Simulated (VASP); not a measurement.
# GaN3 (Pm-3m) in VASP: single point with PBE

Aim: the single point of GaN3 with PBE.

Everything below comes from runs of VASP 6.6.1. Logs are shortened: lines on timing, memory, paths and dates and some standing lists are left out, and cuts for length are marked.

### Step 1. The cell of the first run

It takes space group Pm-3m (No. 221, cubic). The conventional cell has a = 3.879 Å, b = 3.879 Å, c = 3.879 Å, α = 90.00°, β = 90.00°, γ = 90.00°. Ga (site symmetry m-3m) has 12 N at 2.74 Å within 3.6 Å. Within 3.6 Å of N (site symmetry 4/mmm) lie 4 Ga at 2.74 Å and 8 N at 2.74 Å.

### Step 2. Single point, PBE (Bi replaced by N, lengths x 0.755, strained)

Input file INCAR:

```
SYSTEM = GaN3
PREC = Accurate
ENCUT = 520
EDIFF = 1E-6
ISMEAR = 0
SIGMA = 0.1
LREAL = .False.
LASPH = .True.
NELM = 80
ALGO = Normal
ISIF = 2
LWAVE = .False.
LCHARG = .False.
GGA = PE
NBANDS = 22
```

Input file KPOINTS:

```
regular mesh
0
Gamma
  12 12 12
  0 0 0
```

Input file POSCAR:

```
GaN3
1.0
    3.8790498158      0.0000000000      0.0000000000
    0.0000000000      3.8790498158      0.0000000000
    0.0000000000      0.0000000000      3.8790498158
Ga N
1 3
Direct
    0.0000000000      0.0000000000      0.0000000000
    0.5000000000      0.0000000000      0.5000000000
    0.0000000000      0.5000000000      0.5000000000
    0.5000000000      0.5000000000      0.0000000000
```

Potentials or basis: VASP PAW PBE potentials, release 64 (Ga_d, N).

Started as:

```
cat potpaw_PBE.64/Ga_d/POTCAR potpaw_PBE.64/N/POTCAR > POTCAR
mpirun -np 1 vasp_std > vasp.out
```

OUTCAR:

```text
SYSTEM = GaN3
   PREC = Accurate
   ENCUT = 520
   EDIFF = 1E-6
   ISMEAR = 0
   LREAL = .False.
   LASPH = .True.
   NELM = 80
   ISIF = 2
   GGA = PE

 ion  position               nearest neighbor table
   1  0.000  0.000  0.000-
   2  0.500  0.000  0.500-
   3  0.000  0.500  0.500-
   4  0.500  0.500  0.000-

  LATTYP: Found a simple cubic cell.
 ALAT       =     3.8790498158

  Lattice vectors:

 A1 = (   3.8790498158,   0.0000000000,   0.0000000000)
 A2 = (   0.0000000000,   3.8790498158,   0.0000000000)
 A3 = (   0.0000000000,   0.0000000000,   3.8790498158)

Analysis of symmetry for initial positions (statically):
=====================================================================
 Subroutine PRICEL returns:
 Original cell was already a primitive cell.

 Routine SETGRP: Setting up the symmetry group for a
 simple cubic supercell.

 Subroutine GETGRP returns: Found 48 space group operations
 (whereof 48 operations were pure point group operations)
 out of a pool of 48 trial point group operations.

The static configuration has the point symmetry O_h .

Analysis of symmetry for dynamics (positions and initial velocities):
=====================================================================
 Subroutine PRICEL returns:
 Original cell was already a primitive cell.

 Routine SETGRP: Setting up the symmetry group for a
 simple cubic supercell.

 Subroutine GETGRP returns: Found 48 space group operations
 (whereof 48 operations were pure point group operations)
 out of a pool of 48 trial point group operations.

The dynamic configuration has the point symmetry O_h .

 Subroutine INISYM returns: Found 48 space group operations
 (whereof 48 operations are pure point group operations),
 and found     1 'primitive' translations

----------------------------------------------------------------------------------------

                                     Primitive cell

  volume of cell :      58.3682

  direct lattice vectors                    reciprocal lattice vectors
     3.879049816  0.000000000  0.000000000     0.257795091  0.000000000  0.000000000
     0.000000000  3.879049816  0.000000000     0.000000000  0.257795091  0.000000000
     0.000000000  0.000000000  3.879049816     0.000000000  0.000000000  0.257795091

  length of vectors
     3.879049816  3.879049816  3.879049816     0.257795091  0.257795091  0.257795091

[... 78 lines left out ...]
   ISPIN  =      1    spin polarized calculation?
   LNONCOLLINEAR =      F non collinear calculations
   LSORBIT =      F    spin-orbit coupling
   LASPH  =      T    aspherical Exc in radial PAW
   ENCUT  =  520.0 eV  38.22 Ry    6.18 a.u.   7.21  7.21  7.21*2*pi/ulx,y,z
   NELM   =     80;   NELMIN=  2; NELMDL= -5     # of ELM steps
   EDIFF  = 0.1E-05   stopping-criterion for ELM
   LREAL  =      F    real-space projection
   EDIFFG = 0.1E-04   stopping-criterion for IOM
   NSW    =      0    number of steps for IOM
   IBRION =     -1    ionic relax: 0-MD 1-quasi-New 2-CG
   NFREE  =      0    steps in history (QN), initial steepest desc. (CG)
   ISIF   =      2    stress and relaxation
   ISYM   =      2    0-nonsym 1-usesym 2-fastsym
   POTIM  = 0.5000    time-step for ionic-motion
   TEBEG  =    0.0;   TEEND  =   0.0 temperature during run
   PSTRESS=    0.0 pullay stress
   NELECT =      28.0000    total number of electrons
   NUPDOWN=      -1.0000    fix difference up-down
   EMIN   =  10.00;   EMAX   =-10.00  energy-range for DOS
   EFERMI =   0.00;   METHOD = LEGACY
   ISMEAR =     0;   SIGMA  =   0.10  broadening in eV -4-tet -1-fermi 0-gaus
   EFERMI_NEDOS =   21; number of points for ismear=-14 and -15
   IALGO  =     38    algorithm
   IMIX   =      4    mixing-type and parameters
     AMIX     =   0.40;   BMIX     =  1.00
     AMIX_MAG =   1.60;   BMIX_MAG =  1.00
  volume/ion in A,a.u.               =      14.59        98.47
  Fermi-wavevector in a.u.,A,eV,Ry     =   1.281550  2.421778 22.345799  1.642370
  Thomas-Fermi vector in A             =   2.413913
   LORBIT       =      0    0 simple, 1 ext, 2 COOP (PROOUT), +10 PAW based schemes
   GGA     = PE    functional components
   LHFCALC =     F    Hartree Fock is set to
   AEXX    =    0.0000 exact exchange contribution
   IVDW    =     0    specifies the selected vdW correction
   LEPSILON=     F    determine dielectric tensor
   LRPA    =     F    only Hartree local field effects (RPA)
 non-spin polarized calculation
 Gauss-broadening in eV      SIGMA  =   0.10
  energy-cutoff  :      520.00
  volume of cell :       58.37
 maximum number of plane-waves:      1596
 NGX is ok and might be reduce to    30
   NGX = 15   NGY = 15   NGZ = 15

 number of electron      27.9999988 magnetization

 Free energy of the ion-electron system (eV)
  ---------------------------------------------------
  ext. energy  EPLUGINS =         0.00000000
  ---------------------------------------------------
  free energy    TOTEN  =       -14.52396744 eV

  energy without entropy =      -14.50738684  energy(sigma->0) =      -14.51567714

 E-fermi :   1.3497     XC(G=0): -10.1478

 val. band max:        1.3300418901   @ k =   0.1667   0.0833   0.0833
 cond. band min:       1.3580733777   @ k =   0.4167   0.4167   0.1667
 fundamental gap:      0.0280314876
 Fermi energy:         1.3497083689

 k-point     1 :       0.0000    0.0000    0.0000
  band No.  band energies     occupation
      1     -13.0013      2.00000
      2     -13.0013      2.00000
      3     -12.9649      2.00000
      4     -12.9463      2.00000
      5     -12.9463      2.00000
      6     -12.9463      2.00000
[... 589 lines left out ...]
     21       8.1197      0.00000
     22      15.1200      0.00000

 [... further k-points ...]
[... 5 lines left out ...]
  --------------------------------------------------------------------------------------
  -------------------------------------------------------------------------------------
  Total       -9.7648689     -9.7648689     -9.7648689      0.0000000      0.0000000     -0.0000000
  in kB     -268.0408141   -268.0408141   -268.0408141      0.0000000      0.0000000     -0.0000000
  external PRESSURE =    -268.0408141 kB  Pullay stress =       0.0000000 kB

 VOLUME and BASIS-vectors are now :
 -----------------------------------------------------------------------------
  energy-cutoff  :      520.00
  volume of cell :       58.37
      direct lattice vectors                 reciprocal lattice vectors
     3.879049816  0.000000000  0.000000000     0.257795091  0.000000000  0.000000000
     0.000000000  3.879049816  0.000000000     0.000000000  0.257795091  0.000000000
     0.000000000  0.000000000  3.879049816     0.000000000  0.000000000  0.257795091

 POSITION                                       TOTAL-FORCE (eV/Angst)
 -----------------------------------------------------------------------------------
      0.00000      0.00000      0.00000         0.000000      0.000000      0.000000
      1.93952      0.00000      1.93952         0.000000      0.000000      0.000000
      0.00000      1.93952      1.93952         0.000000      0.000000      0.000000
      1.93952      1.93952      0.00000         0.000000      0.000000      0.000000
 -----------------------------------------------------------------------------------
    total drift:                                0.000000      0.000000     -0.000000

  FREE ENERGIE OF THE ION-ELECTRON SYSTEM (eV)
  ---------------------------------------------------
  free  energy   TOTEN  =       -14.5239674364 eV

  energy  without entropy=      -14.5073868418  energy(sigma->0) =      -14.51567714
```

OSZICAR:

```text
N       E                     dE             d eps       ncg     rms          rms(c)
DAV:   1     0.205006625584E+03    0.20501E+03   -0.13808E+04  4020   0.174E+03
DAV:   2     0.940645023132E+01   -0.19560E+03   -0.18591E+03  4350   0.426E+02
DAV:   3    -0.142526506347E+02   -0.23659E+02   -0.22454E+02  4338   0.110E+02
DAV:   4    -0.150718615444E+02   -0.81921E+00   -0.81296E+00  4246   0.231E+01
DAV:   5    -0.150891460464E+02   -0.17285E-01   -0.17280E-01  4568   0.320E+00    0.363E+00
DAV:   6    -0.145860122862E+02    0.50313E+00   -0.63572E-01  5044   0.271E+01    0.182E+00
DAV:   7    -0.145407782541E+02    0.45234E-01   -0.70639E-02  4422   0.207E+00    0.891E-01
DAV:   8    -0.145237241569E+02    0.17054E-01   -0.39969E-02  5148   0.151E+00    0.158E-01
DAV:   9    -0.145238753720E+02   -0.15122E-03   -0.15427E-03  4712   0.275E-01    0.682E-02
DAV:  10    -0.145239711768E+02   -0.95805E-04   -0.17126E-04  4820   0.151E-01    0.143E-02
DAV:  11    -0.145239662345E+02    0.49423E-05   -0.22134E-05  5096   0.451E-02    0.428E-03
DAV:  12    -0.145239677569E+02   -0.15224E-05   -0.10453E-06  2866   0.878E-03    0.151E-03
DAV:  13    -0.145239674364E+02    0.32050E-06   -0.21580E-07  2484   0.559E-03
   1 F= -.14523967E+02 E0= -.14515677E+02  d E =-.165806E-01
```

Wall time 35 s (1 thread of Intel Xeon 6975P-C (Granite Rapids), shared host); peak memory 0.23 GiB.

What came out:

- Free energy: -14.5240 eV
- Pressure: -26.8 GPa
- Band gap on the k mesh: zero (band 14 reaches 2.46 eV, above the bottom of band 15 at 0.80 eV)

Caveat: the cell differs from its parent crystal (Bi replaced by N, lengths x 0.755, strained).
